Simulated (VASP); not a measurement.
# EuAgAs (P6_3/mmc) in VASP: single point with PBEsol

Aim: the single point of EuAgAs with PBEsol.

Program: VASP 6.6.1. These are calculated values, not measurements. Logs are shortened: lines on timing, memory, paths and dates and some standing lists are left out, and cuts for length are marked.

## (1) The cell of the first run

The structure is hexagonal, space group P6_3/mmc (No. 194). The conventional cell has a = 4.466 Å, b = 4.466 Å, c = 7.761 Å, α = 90.00°, β = 90.00°, γ = 120.00°. Eu (site symmetry -3m) has 6 Ag at 3.23 Å and 6 As at 3.23 Å and 2 Eu at 3.88 Å within 4.2 Å. Within 3.4 Å of Ag (site symmetry -6m2) lie 3 As at 2.58 Å and 6 Eu at 3.23 Å. As (site symmetry -6m2) has 3 Ag at 2.58 Å and 6 Eu at 3.23 Å within 3.4 Å.

## (2) Single point, PBEsol, collinear spin, ferromagnetic start

Contents of INCAR:

```
SYSTEM = EuAgAs
  PREC = Accurate
  ENCUT = 520
  EDIFF = 1E-6
  ISMEAR = 0
  SIGMA = 0.05
  LREAL = .FALSE.
  LASPH = .TRUE.
  NELM = 150
  ALGO = Normal
  ISIF = 2
  LWAVE = .FALSE.
  LCHARG = .FALSE.
  ISPIN = 2
  MAGMOM = 7.5 7.5 0 0 0 0
  LORBIT = 11
  LMAXMIX = 6
  GGA = PS
  NBANDS = 46
```

Contents of KPOINTS:

```
regular mesh
0
G
  9 9 4
  0 0 0
```

Contents of POSCAR:

```
EuAgAs
1.0
    4.4662541921      0.0000000000      0.0000000000
   -2.2331270960      3.8678895901      0.0000000000
    0.0000000000      0.0000000000      7.7609525399
Eu Ag As
2 2 2
Direct
    0.0000000000      0.0000000000      0.0000000000
    0.0000000000      0.0000000000      0.5000000000
    0.3333333333      0.6666666667      0.7500000000
    0.6666666667      0.3333333333      0.2500000000
    0.3333333333      0.6666666667      0.2500000000
    0.6666666667      0.3333333333      0.7500000000
```

Potentials or basis: VASP PAW PBE potentials, release 64 (Eu, Ag, As).

On the command line:

```console
> cat potpaw_PBE.64/Eu/POTCAR potpaw_PBE.64/Ag/POTCAR potpaw_PBE.64/As/POTCAR > POTCAR
> mpirun -np 1 vasp_std > vasp.out
```

OUTCAR:

```text
SYSTEM = EuAgAs
   PREC = Accurate
   ENCUT = 520
   EDIFF = 1E-6
   ISMEAR = 0
   LREAL = .FALSE.
   LASPH = .TRUE.
   NELM = 150
   ISIF = 2
   ISPIN = 2
   LORBIT = 11
   GGA = PS

 ion  position               nearest neighbor table
   1  0.000  0.000  0.000-   3 3.23   4 3.23   5 3.23   6 3.23   3 3.23   5 3.23   4 3.23   6 3.23
                             4 3.23   6 3.23   3 3.23   5 3.23
   2  0.000  0.000  0.500-   3 3.23   4 3.23   5 3.23   6 3.23   3 3.23   5 3.23   4 3.23   6 3.23
                             4 3.23   6 3.23   3 3.23   5 3.23
   3  0.333  0.667  0.750-   6 2.58   6 2.58   6 2.58   1 3.23   2 3.23   2 3.23   1 3.23   2 3.23
                             1 3.23
   4  0.667  0.333  0.250-   5 2.58   5 2.58   5 2.58   1 3.23   2 3.23   1 3.23   2 3.23   1 3.23
                             2 3.23
   5  0.333  0.667  0.250-   4 2.58   4 2.58   4 2.58   1 3.23   2 3.23   2 3.23   1 3.23   2 3.23
                             1 3.23
   6  0.667  0.333  0.750-   3 2.58   3 2.58   3 2.58   1 3.23   2 3.23   1 3.23   2 3.23   1 3.23
                             2 3.23

  LATTYP: Found a hexagonal cell.
 ALAT       =     4.4662541921
 C/A-ratio  =     1.7376871548

  Lattice vectors:

 A1 = (   4.4662541921,   0.0000000000,   0.0000000000)
 A2 = (  -2.2331270960,   3.8678895901,   0.0000000000)
 A3 = (   0.0000000000,   0.0000000000,   7.7609525399)

Analysis of symmetry for initial positions (statically):
=====================================================================
 Subroutine PRICEL returns:
 Original cell was already a primitive cell.

 Routine SETGRP: Setting up the symmetry group for a
 hexagonal supercell.

 Subroutine GETGRP returns: Found 24 space group operations
 (whereof 12 operations were pure point group operations)
 out of a pool of 24 trial point group operations.

The static configuration has the point symmetry D_3d.
 The point group associated with its full space group is D_6h.

Analysis of symmetry for dynamics (positions and initial velocities):
=====================================================================
 Subroutine PRICEL returns:
 Original cell was already a primitive cell.

 Routine SETGRP: Setting up the symmetry group for a
 hexagonal supercell.

 Subroutine GETGRP returns: Found 24 space group operations
 (whereof 12 operations were pure point group operations)
 out of a pool of 24 trial point group operations.

The dynamic configuration has the point symmetry D_3d.
 The point group associated with its full space group is D_6h.

Analysis of structural, dynamic, and magnetic symmetry:
=====================================================================
 Subroutine PRICEL returns:
 Original cell was already a primitive cell.

 Routine SETGRP: Setting up the symmetry group for a
 hexagonal supercell.

 Subroutine GETGRP returns: Found 24 space group operations
 (whereof 12 operations were pure point group operations)
 out of a pool of 24 trial point group operations.

The overall configuration has the point symmetry D_3d.
 The point group associated with its full space group is D_6h.

 Subroutine INISYM returns: Found 24 space group operations
 (whereof 12 operations are pure point group operations),
 and found     1 'primitive' translations

----------------------------------------------------------------------------------------

                                     Primitive cell

  volume of cell :     134.0703

  direct lattice vectors                    reciprocal lattice vectors
     4.466254192  0.000000000  0.000000000     0.223901273  0.129269460  0.000000000
    -2.233127096  3.867889590  0.000000000     0.000000000  0.258538921  0.000000000
     0.000000000  0.000000000  7.760952540     0.000000000  0.000000000  0.128850163

  length of vectors
     4.466254192  4.466254192  7.760952540     0.258538921  0.258538921  0.128850163

  position of ions in fractional coordinates (direct lattice)
     0.000000000  0.000000000  0.000000000
     0.000000000  0.000000000  0.500000000
     0.333333333  0.666666667  0.750000000
     0.666666667  0.333333333  0.250000000
     0.333333333  0.666666667  0.250000000
     0.666666667  0.333333333  0.750000000

  ion indices of the primitive-cell ions
   primitive index   ion index
                 1           1
                 2           2
                 3           3
                 4           4
                 5           5
                 6           6

----------------------------------------------------------------------------------------

 KPOINTS: regular mesh

Automatic generation of k-mesh.
 Grid dimensions read from file:
 generate k-points for:    9    9    4

 Generating k-lattice:

  Cartesian coordinates                     Fractional coordinates (reciprocal lattice)
     0.024877919  0.014363273  0.000000000     0.111111111  0.000000000  0.000000000
     0.000000000  0.028726547  0.000000000     0.000000000  0.111111111  0.000000000
     0.000000000  0.000000000  0.032212541     0.000000000  0.000000000  0.250000000

  Length of vectors
     0.028726547  0.028726547  0.032212541

  Shift w.r.t. Gamma in fractional coordinates (k-lattice)
     0.000000000  0.000000000  0.000000000

 Subroutine IBZKPT returns following result:
 ===========================================

 Found     36 irreducible k-points:

 Following reciprocal coordinates:
            Coordinates               Weight
  0.000000  0.000000  0.000000      1.000000
  0.111111 -0.000000  0.000000      6.000000
  0.222222 -0.000000  0.000000      6.000000
  0.333333  0.000000  0.000000      6.000000
  0.444444 -0.000000  0.000000      6.000000
  0.111111  0.111111  0.000000      6.000000
[... 16 lines left out ...]
  0.333333  0.222222  0.250000     24.000000
  0.333333  0.333333  0.250000      4.000000
 [... further k-points ...]
   k-points           NKPTS =     36   k-points in BZ     NKDIM =     36   number of bands    NBANDS=     46
   number of dos      NEDOS =    301   number of ions     NIONS =      6
   total plane-waves  NPLWV =  77760
   dimension x,y,z NGX =    36 NGY =   36 NGZ =   60
   dimension x,y,z NGXF=    72 NGYF=   72 NGZF=  120
   ions per type =               2   2   2
   NGX,Y,Z   is equivalent  to a cutoff of  13.40, 13.40, 12.85 a.u.
   NGXF,Y,Z  is equivalent  to a cutoff of  26.80, 26.80, 25.70 a.u.
 SYSTEM =  EuAgAs
   PREC   = accura    normal or accurate (medium, high low for compatibility)
   ISTART =      0    job   : 0-new  1-cont  2-samecut
   ICHARG =      2    charge: 1-file 2-atom 10-const
   ISPIN  =      2    spin polarized calculation?
   LNONCOLLINEAR =      F non collinear calculations
   LSORBIT =      F    spin-orbit coupling
   LASPH  =      T    aspherical Exc in radial PAW
   ENCUT  =  520.0 eV  38.22 Ry    6.18 a.u.   8.30  8.30 14.43*2*pi/ulx,y,z
   NELM   =    150;   NELMIN=  2; NELMDL= -5     # of ELM steps
   EDIFF  = 0.1E-05   stopping-criterion for ELM
   LREAL  =      F    real-space projection
   EDIFFG = 0.1E-04   stopping-criterion for IOM
   NSW    =      0    number of steps for IOM
   IBRION =     -1    ionic relax: 0-MD 1-quasi-New 2-CG
   NFREE  =      0    steps in history (QN), initial steepest desc. (CG)
   ISIF   =      2    stress and relaxation
   ISYM   =      2    0-nonsym 1-usesym 2-fastsym
   POTIM  = 0.5000    time-step for ionic-motion
   TEBEG  =    0.0;   TEEND  =   0.0 temperature during run
   PSTRESS=    0.0 pullay stress
   NELECT =      66.0000    total number of electrons
   NUPDOWN=      -1.0000    fix difference up-down
   EMIN   =  10.00;   EMAX   =-10.00  energy-range for DOS
   EFERMI =   0.00;   METHOD = LEGACY
   ISMEAR =     0;   SIGMA  =   0.05  broadening in eV -4-tet -1-fermi 0-gaus
   EFERMI_NEDOS =   21; number of points for ismear=-14 and -15
   IALGO  =     38    algorithm
   IMIX   =      4    mixing-type and parameters
     AMIX     =   0.40;   BMIX     =  1.00
     AMIX_MAG =   1.60;   BMIX_MAG =  1.00
  volume/ion in A,a.u.               =      22.35       150.79
  Fermi-wavevector in a.u.,A,eV,Ry     =   1.292643  2.442741 22.734331  1.670926
  Thomas-Fermi vector in A             =   2.424338
   LORBIT       =     11    0 simple, 1 ext, 2 COOP (PROOUT), +10 PAW based schemes
   GGA     = PS    functional components
   LHFCALC =     F    Hartree Fock is set to
   AEXX    =    0.0000 exact exchange contribution
   IVDW    =     0    specifies the selected vdW correction
   LEPSILON=     F    determine dielectric tensor
   LRPA    =     F    only Hartree local field effects (RPA)
 spin polarized calculation
 Gauss-broadening in eV      SIGMA  =   0.05
  energy-cutoff  :      520.00
  volume of cell :      134.07
 maximum number of plane-waves:      3635
 NGX is ok and might be reduce to    36
   NGX = 17   NGY = 17   NGZ = 29

 number of electron      66.0000018 magnetization      13.9930528

 Free energy of the ion-electron system (eV)
  ---------------------------------------------------
  ext. energy  EPLUGINS =         0.00000000
  ---------------------------------------------------
  free energy    TOTEN  =       -45.13645096 eV

  energy without entropy =      -45.13475894  energy(sigma->0) =      -45.13560495

 E-fermi :   5.5889     XC(G=0): -10.9041

 val. band max:        5.5823147860   @ k =   0.1111   0.1111   0.0000
 cond. band min:       5.6139715373   @ k =   0.3333   0.0000   0.2500
 fundamental gap:      0.0316567513
 Fermi energy:         5.5888886991

 spin component 1

 k-point     1 :       0.0000    0.0000    0.0000
  band No.  band energies     occupation
      1     -35.7708      1.00000
      2     -35.7574      1.00000
      3     -14.8356      1.00000
      4     -14.5321      1.00000
      5     -14.5321      1.00000
      6     -14.4991      1.00000
[... 37 lines left out ...]
     44       6.5653      0.00000
     45       6.5653      0.00000
[... 1063 lines left out ...]
      5     -14.6177      1.00000
      6     -14.5801      1.00000
[... 37 lines left out ...]
     44       8.1148      0.00000
     45       8.1148      0.00000

 [... further k-points ...]

 spin component 2

 k-point     1 :       0.0000    0.0000    0.0000
  band No.  band energies     occupation
      1     -32.7202      1.00000
      2     -32.7029      1.00000
      3     -12.6973      1.00000
      4     -12.3038      1.00000
      5     -12.3038      1.00000
      6     -12.2566      1.00000
[... 37 lines left out ...]
     44      10.2324      0.00000
     45      10.2695      0.00000
[... 1063 lines left out ...]
      5     -12.4329      1.00000
      6     -12.3734      1.00000
[... 37 lines left out ...]
     44      10.1603      0.00000
     45      10.1832      0.00000

 [... further k-points ...]

 [bands above 45 left out]

------------------------ aborting loop because EDIFF is reached ----------------------------------------

  FORCE on cell =-STRESS in cart. coord.  units (eV):
  Direction    XX          YY          ZZ          XY          YZ          ZX
  --------------------------------------------------------------------------------------
  -------------------------------------------------------------------------------------
  Total       -0.0680840     -0.0680840     -0.1808676     -0.0000000     -0.0000000      0.0000000
  in kB       -0.8136224     -0.8136224     -2.1614183     -0.0000000     -0.0000000      0.0000000
  external PRESSURE =      -1.2628877 kB  Pullay stress =       0.0000000 kB

 VOLUME and BASIS-vectors are now :
 -----------------------------------------------------------------------------
  energy-cutoff  :      520.00
  volume of cell :      134.07
      direct lattice vectors                 reciprocal lattice vectors
     4.466254192  0.000000000  0.000000000     0.223901273  0.129269460  0.000000000
    -2.233127096  3.867889590  0.000000000     0.000000000  0.258538921  0.000000000
     0.000000000  0.000000000  7.760952540     0.000000000  0.000000000  0.128850163

 POSITION                                       TOTAL-FORCE (eV/Angst)
 -----------------------------------------------------------------------------------
      0.00000      0.00000      0.00000         0.000000      0.000000     -0.000000
      0.00000      0.00000      3.88048         0.000000      0.000000     -0.000000
     -0.00000      2.57859      5.82071        -0.000000      0.000000      0.000000
      2.23313      1.28930      1.94024         0.000000      0.000000     -0.000000
     -0.00000      2.57859      1.94024         0.000000     -0.000000      0.000000
      2.23313      1.28930      5.82071        -0.000000      0.000000      0.000000
 -----------------------------------------------------------------------------------
    total drift:                               -0.000000      0.000000     -0.000000

  FREE ENERGIE OF THE ION-ELECTRON SYSTEM (eV)
  ---------------------------------------------------
  free  energy   TOTEN  =       -45.1364509587 eV

  energy  without entropy=      -45.1347589357  energy(sigma->0) =      -45.13560495

 total charge

# of ion       s       p       d       f       tot
--------------------------------------------------
    1        2.031   5.717   0.353   6.622  14.723
    2        2.031   5.717   0.353   6.622  14.723
    3        0.480   0.374   9.136   0.000   9.990
    4        0.480   0.374   9.136   0.000   9.990
    5        1.200   1.550   0.034   0.000   2.783
    6        1.200   1.550   0.034   0.000   2.783
--------------------------------------------------
tot          7.422  15.281  19.046  13.244  54.994

 magnetization (x)

# of ion       s       p       d       f       tot
--------------------------------------------------
    1       -0.008  -0.096   0.098   6.591   6.585
    2       -0.008  -0.096   0.098   6.591   6.585
    3        0.005   0.016  -0.002   0.000   0.019
    4        0.005   0.016  -0.002   0.000   0.019
    5       -0.003  -0.048   0.006   0.000  -0.046
    6       -0.003  -0.048   0.006   0.000  -0.046
--------------------------------------------------
tot         -0.013  -0.258   0.204  13.182  13.115
```

Run time: 26 min. Hardware: 1 thread of Intel Xeon 8481C, shared host; peak memory 0.57 GiB.

What came out:

```
Free energy                                           : -45.1365 eV
Pressure                                              : -0.1 GPa
Band gap on the k mesh                                : zero (filled and empty bands overlap)
Net moment                                            : 13.99 μB per cell
Site moments                                          : Eu +6.58; Ag +0.02; As -0.05 μB
Valence electrons inside the program's atomic spheres : Eu 14.72; Ag 9.99; As 2.78
```

Stress tensor (GPa, compression positive):
```
-0.08  0.00  0.00
 0.00 -0.08  0.00
 0.00  0.00 -0.22
```

Levels at points of the mesh, in eV from the Fermi level:
Spin up:
```tsv
k point	band 36	band 37	band 38	band 39	band 40	band 41	band 42	band 43	band 44	band 45
(0.00, 0.00, 0.00)	-0.21	-0.19	-0.19	0.21	0.51	0.65	0.65	0.88	0.98	0.98
(0.00, 0.00, 0.50)	-0.19	-0.03	-0.03	-0.03	-0.03	0.47	0.47	1.83	1.83	1.83
```
Spin down:
```csv
k point,band 22,band 23,band 24,band 25,band 26,band 27,band 28,band 29,band 30,band 31
"(0.00, 0.00, 0.00)",-1.23,-1.23,-1.11,-0.15,-0.15,-0.06,0.57,1.17,1.54,1.54
"(0.00, 0.00, 0.50)",-2.89,-0.77,-0.77,-0.77,-0.77,0.61,0.61,2.31,2.31,2.31
```

Caveat: the PAW data sets were made with another functional, which shifts forces and pressure a little; spin-orbit coupling is left out, which moves the levels of the heavy elements; semilocal functionals describe open f shells poorly, which spoils levels, moments and volumes. The state reached can hang on the start; a lower one may exist.

The gap in the log of VASP goes by the Fermi energy; the results here count the filled bands.